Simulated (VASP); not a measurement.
# Se in VASP: single point with PBE

Aim: the single point of Se with PBE.

All numbers are computed with VASP 6.6.1; they aren't measurements. Logs are shortened: lines on timing, memory, paths and dates and some standing lists are left out, and cuts for length are marked.

### 1 The cell of the first run

The cell holds a slab with vacuum, 1 atom: a = 5.742 Å, b = 5.742 Å, c = 26.890 Å, α = 90.00°, β = 90.00°, γ = 90.00°.

### 2 Single point, PBE, collinear spin

File INCAR:

```
PREC     = Accurate       # precision mode
ENCUT    = 400            # plane-wave cutoff, eV
EDIFF    = 1E-6           # SCF threshold, eV
ISMEAR   = 0              # smearing method
SIGMA    = 0.1            # smearing width, eV
LREAL    = F              # projectors in reciprocal space
LASPH    = T              # aspherical terms in the spheres
NELM     = 200            # most SCF steps
ALGO     = Normal         # electronic algorithm
ISIF     = 2              # what is computed and relaxed
LWAVE    = F              # write WAVECAR
LCHARG   = T              # write CHGCAR
ISPIN    = 2              # spin polarisation
MAGMOM   = 2              # initial moments
LORBIT   = 11             # projections on sites
LDIPOL   = T            
IDIPOL   = 3            
DIPOL    = 0.5 0.5 0.649
GGA      = PE             # functional
LELF     = T              # ELF
LVHAR    = T            
LVACPOTAV= T            
NBANDS   = 13             # bands
GGA_COMPAT= F            
NELMDL   = -8
```

File KPOINTS:

```
Automatic mesh
0
Gamma
  5 5 1
```

File POSCAR:

```
Se
1.0
    5.7417070600      0.0000000000      0.0000000000
    0.0000000000      5.7417070600      0.0000000000
    0.0000000000      0.0000000000     26.8900001800
Se
1
Direct
    0.0000000000      0.0000000000      0.6485540249
```

Potentials or basis: VASP PAW PBE potentials, release 64 (Se).

The run is started by

```bash
$ cat potpaw_PBE.64/Se/POTCAR > POTCAR
$ mpirun -np 1 vasp_std > vasp.out
```

OUTCAR:

```text
PREC = Accurate
   ENCUT = 400
   EDIFF = 1E-6
   ISMEAR = 0
   LREAL = F
   LASPH = T
   NELM = 200
   ISIF = 2
   ISPIN = 2
   LORBIT = 11
   GGA = PE
   NELMDL = -8

 ion  position               nearest neighbor table
   1  0.000  0.000  0.649-

  LATTYP: Found a simple tetragonal cell.
 ALAT       =     5.7417070600
 C/A-ratio  =     4.6832762276

  Lattice vectors:

 A1 = (   5.7417070600,   0.0000000000,   0.0000000000)
 A2 = (   0.0000000000,   5.7417070600,   0.0000000000)
 A3 = (   0.0000000000,   0.0000000000,  26.8900001800)

Analysis of symmetry for initial positions (statically):
=====================================================================
 Subroutine PRICEL returns:
 Original cell was already a primitive cell.

 Routine SETGRP: Setting up the symmetry group for a
 simple tetragonal supercell.

 Subroutine GETGRP returns: Found 16 space group operations
 (whereof  8 operations were pure point group operations)
 out of a pool of 16 trial point group operations.

The static configuration has the point symmetry C_4v.
 The point group associated with its full space group is D_4h.

Analysis of symmetry for dynamics (positions and initial velocities):
=====================================================================
 Subroutine PRICEL returns:
 Original cell was already a primitive cell.

 Routine SETGRP: Setting up the symmetry group for a
 simple tetragonal supercell.

 Subroutine GETGRP returns: Found 16 space group operations
 (whereof  8 operations were pure point group operations)
 out of a pool of 16 trial point group operations.

The dynamic configuration has the point symmetry C_4v.
 The point group associated with its full space group is D_4h.

Analysis of structural, dynamic, and magnetic symmetry:
=====================================================================
 Subroutine PRICEL returns:
 Original cell was already a primitive cell.

 Routine SETGRP: Setting up the symmetry group for a
 simple tetragonal supercell.

 Subroutine GETGRP returns: Found 16 space group operations
 (whereof  8 operations were pure point group operations)
 out of a pool of 16 trial point group operations.

The overall configuration has the point symmetry C_4v.
 The point group associated with its full space group is D_4h.

 Subroutine INISYM returns: Found 16 space group operations
 (whereof  8 operations are pure point group operations),
 and found     1 'primitive' translations

----------------------------------------------------------------------------------------

                                     Primitive cell

  volume of cell :     886.4880

  direct lattice vectors                    reciprocal lattice vectors
     5.741707060  0.000000000  0.000000000     0.174164232  0.000000000  0.000000000
     0.000000000  5.741707060  0.000000000     0.000000000  0.174164232  0.000000000
     0.000000000  0.000000000 26.890000180     0.000000000  0.000000000  0.037188546

  length of vectors
     5.741707060  5.741707060 26.890000180     0.174164232  0.174164232  0.037188546

  position of ions in fractional coordinates (direct lattice)
     0.000000000  0.000000000  0.648554025

  ion indices of the primitive-cell ions
   primitive index   ion index
                 1           1

----------------------------------------------------------------------------------------

 KPOINTS: Automatic mesh

Automatic generation of k-mesh.
 Grid dimensions read from file:
 generate k-points for:    5    5    1

 Generating k-lattice:

  Cartesian coordinates                     Fractional coordinates (reciprocal lattice)
     0.034832846  0.000000000  0.000000000     0.200000000  0.000000000  0.000000000
     0.000000000  0.034832846  0.000000000     0.000000000  0.200000000  0.000000000
     0.000000000  0.000000000  0.037188546     0.000000000  0.000000000  1.000000000

  Length of vectors
     0.034832846  0.034832846  0.037188546

  Shift w.r.t. Gamma in fractional coordinates (k-lattice)
     0.000000000  0.000000000  0.000000000

 Subroutine IBZKPT returns following result:
 ===========================================

 Found      6 irreducible k-points:

 Following reciprocal coordinates:
            Coordinates               Weight
  0.000000  0.000000  0.000000      1.000000
  0.200000  0.000000  0.000000      4.000000
  0.400000  0.000000  0.000000      4.000000
  0.200000  0.200000  0.000000      4.000000
  0.400000  0.200000  0.000000      8.000000
  0.400000  0.400000  0.000000      4.000000
   k-points           NKPTS =      6   k-points in BZ     NKDIM =      6   number of bands    NBANDS=     13
   number of dos      NEDOS =    301   number of ions     NIONS =      1
   total plane-waves  NPLWV = 288000
   dimension x,y,z NGX =    40 NGY =   40 NGZ =  180
   dimension x,y,z NGXF=    80 NGYF=   80 NGZF=  360
   ions per type =               1
   NGX,Y,Z   is equivalent  to a cutoff of  11.58, 11.58, 11.13 a.u.
   NGXF,Y,Z  is equivalent  to a cutoff of  23.16, 23.16, 22.26 a.u.
 SYSTEM =  unknown system
   PREC   = accura    normal or accurate (medium, high low for compatibility)
   ISTART =      0    job   : 0-new  1-cont  2-samecut
   ICHARG =      2    charge: 1-file 2-atom 10-const
   ISPIN  =      2    spin polarized calculation?
   LNONCOLLINEAR =      F non collinear calculations
   LSORBIT =      F    spin-orbit coupling
   LASPH  =      T    aspherical Exc in radial PAW
   ENCUT  =  400.0 eV  29.40 Ry    5.42 a.u.   9.36  9.36 43.85*2*pi/ulx,y,z
   NELM   =    200;   NELMIN=  2; NELMDL= -8     # of ELM steps
   EDIFF  = 0.1E-05   stopping-criterion for ELM
   LREAL  =      F    real-space projection
   EDIFFG = 0.1E-04   stopping-criterion for IOM
   NSW    =      0    number of steps for IOM
   IBRION =     -1    ionic relax: 0-MD 1-quasi-New 2-CG
   NFREE  =      0    steps in history (QN), initial steepest desc. (CG)
   ISIF   =      2    stress and relaxation
   ISYM   =      2    0-nonsym 1-usesym 2-fastsym
   POTIM  = 0.5000    time-step for ionic-motion
   TEBEG  =    0.0;   TEEND  =   0.0 temperature during run
   PSTRESS=    0.0 pullay stress
   NELECT =       6.0000    total number of electrons
   NUPDOWN=      -1.0000    fix difference up-down
   EMIN   =  10.00;   EMAX   =-10.00  energy-range for DOS
   EFERMI =   0.00;   METHOD = LEGACY
   ISMEAR =     0;   SIGMA  =   0.10  broadening in eV -4-tet -1-fermi 0-gaus
   EFERMI_NEDOS =   21; number of points for ismear=-14 and -15
   IALGO  =     38    algorithm
   IMIX   =      4    mixing-type and parameters
     AMIX     =   0.40;   BMIX     =  1.00
     AMIX_MAG =   1.60;   BMIX_MAG =  1.00
  volume/ion in A,a.u.               =     886.49      5982.32
  Fermi-wavevector in a.u.,A,eV,Ry     =   0.309671  0.585194  1.304749  0.095896
  Thomas-Fermi vector in A             =   1.186600
   LORBIT       =     11    0 simple, 1 ext, 2 COOP (PROOUT), +10 PAW based schemes
   GGA     = PE    functional components
   LHFCALC =     F    Hartree Fock is set to
   AEXX    =    0.0000 exact exchange contribution
   IVDW    =     0    specifies the selected vdW correction
   LEPSILON=     F    determine dielectric tensor
   LRPA    =     F    only Hartree local field effects (RPA)
 spin polarized calculation
 Gauss-broadening in eV      SIGMA  =   0.10
  energy-cutoff  :      400.00
  volume of cell :      886.49
 maximum number of plane-waves:     16129
 NGX is ok and might be reduce to    40
   NGX = 19   NGY = 19   NGZ = 87

 dipolmoment           0.000000      0.000000      0.000000 electrons x Angstroem

 number of electron       5.9999998 magnetization       2.0000000

 dipolmoment           0.000000      0.000000     -0.000001 electrons x Angstroem

 Free energy of the ion-electron system (eV)
  ---------------------------------------------------
  ext. energy  EPLUGINS =         0.00000000
  ---------------------------------------------------
  free energy    TOTEN  =        -0.86594171 eV

  energy without entropy =       -0.80424028  energy(sigma->0) =       -0.83509100

 E-fermi :  -5.4470     XC(G=0):  -0.7470

 val. band max:       -5.4511254557   @ k =   0.0000   0.0000   0.0000
 cond. band min:      -5.4422789954   @ k =   0.2000   0.0000   0.0000
 fundamental gap:      0.0088464603
 Fermi energy:        -5.4470463469

 spin component 1

 k-point     1 :       0.0000    0.0000    0.0000
  band No.  band energies     occupation
      1     -17.7207      1.00000
      2      -6.8966      1.00000
      3      -6.8966      1.00000
      4      -6.8764      1.00000
      5      -1.1077      0.00000
      6       0.0552      0.00000
      7       0.2970      0.00000
      8       0.6984      0.00000
      9       0.7530      0.00000
     10       1.5173      0.00000
     11       1.7188      0.00000
     12       1.7864      0.00000
     13       2.6529      0.00000

 k-point     2 :       0.2000    0.0000    0.0000
  band No.  band energies     occupation
      1     -17.7195      1.00000
      2      -6.9444      1.00000
      3      -6.8924      1.00000
      4      -6.8705      1.00000
      5      -0.8627      0.00000
      6       0.2054      0.00000
      7       0.4825      0.00000
      8       0.8901      0.00000
      9       0.9167      0.00000
     10       1.5808      0.00000
     11       1.6959      0.00000
[... 51 lines left out ...]
 k-point     6 :       0.4000    0.4000    0.0000
  band No.  band energies     occupation
      1     -17.7143      1.00000
      2      -7.0022      1.00000
      3      -7.0005      1.00000
      4      -6.8466      1.00000
      5       0.5147      0.00000
      6       1.0850      0.00000
      7       1.2013      0.00000
      8       1.6503      0.00000
      9       1.6523      0.00000
     10       1.7838      0.00000
     11       2.0519      0.00000
     12       2.1419      0.00000
     13       2.3013      0.00000
 Fermi energy:        -5.4470463469

 spin component 2

 k-point     1 :       0.0000    0.0000    0.0000
  band No.  band energies     occupation
      1     -16.1686      1.00000
      2      -5.4511      0.52300
      3      -5.3123      0.02835
      4      -5.3123      0.02835
      5      -0.7711      0.00000
      6       0.1673      0.00000
      7       0.2766      0.00000
      8       0.7531      0.00000
      9       0.8014      0.00000
     10       1.6377      0.00000
     11       1.8425      0.00000
     12       2.2947      0.00000
     13       2.8325      0.00000

 k-point     2 :       0.2000    0.0000    0.0000
  band No.  band energies     occupation
      1     -16.1671      1.00000
      2      -5.4423      0.47312
      3      -5.3805      0.17349
      4      -5.3063      0.02327
      5      -0.5199      0.00000
      6       0.3269      0.00000
      7       0.4620      0.00000
      8       0.9503      0.00000
      9       0.9655      0.00000
     10       1.8193      0.00000
     11       1.9762      0.00000
[... 51 lines left out ...]
 k-point     6 :       0.4000    0.4000    0.0000
  band No.  band energies     occupation
      1     -16.1608      1.00000
      2      -5.4584      0.56354
      3      -5.4551      0.54537
      4      -5.4070      0.28544
      5       0.8629      0.00000
      6       1.4143      0.00000
      7       1.4427      0.00000
      8       1.7635      0.00000
      9       1.9775      0.00000
     10       2.0138      0.00000
     11       2.1210      0.00000
     12       2.3455      0.00000
     13       2.4839      0.00000

------------------------ aborting loop because EDIFF is reached ----------------------------------------

 vacuum level on the upper side and lower side of the slab       (xc-potential included)        -0.084        -0.083

  FORCE on cell =-STRESS in cart. coord.  units (eV):
  Direction    XX          YY          ZZ          XY          YZ          ZX
  --------------------------------------------------------------------------------------
  -------------------------------------------------------------------------------------
  Total       -0.1484757     -0.1484757     -0.0067784      0.0000000      0.0000000      0.0000000
  in kB       -0.2683448     -0.2683448     -0.0122508      0.0000000      0.0000000      0.0000000
  external PRESSURE =      -0.1829801 kB  Pullay stress =       0.0000000 kB

 VOLUME and BASIS-vectors are now :
 -----------------------------------------------------------------------------
  energy-cutoff  :      400.00
  volume of cell :      886.49
      direct lattice vectors                 reciprocal lattice vectors
     5.741707060  0.000000000  0.000000000     0.174164232  0.000000000  0.000000000
     0.000000000  5.741707060  0.000000000     0.000000000  0.174164232  0.000000000
     0.000000000  0.000000000 26.890000180     0.000000000  0.000000000  0.037188546

 POSITION                                       TOTAL-FORCE (eV/Angst)
 -----------------------------------------------------------------------------------
      0.00000      0.00000     17.43962         0.000000      0.000000      0.000000
 -----------------------------------------------------------------------------------
    total drift:                               -0.000000     -0.000000     -0.000001

  FREE ENERGIE OF THE ION-ELECTRON SYSTEM (eV)
  ---------------------------------------------------
  free  energy   TOTEN  =        -0.8659417077 eV

  energy  without entropy=       -0.8042402836  energy(sigma->0) =       -0.83509100

 vacuum level on the upper side and lower side of the slab         0.247         0.247

 total charge

# of ion       s       p       d       tot
------------------------------------------
    1        1.507   2.087   0.000   3.594

 magnetization (x)

# of ion       s       p       d       tot
------------------------------------------
    1        0.020   1.094   0.000   1.114
```

Wall time 6.3 min (1 thread of Intel Xeon 8481C, shared host); peak memory 0.81 GiB.

Results:

- Free energy: -0.8659 eV
- Band gap on the k mesh: zero (filled and empty bands overlap)
- Net moment: 2.00 μB per cell
- Site moments: Se +1.11 μB
- Valence electrons inside the program's atomic spheres: Se 3.59
- Work function of the upper face: 5.69 eV
- Work function of the lower face: 5.69 eV
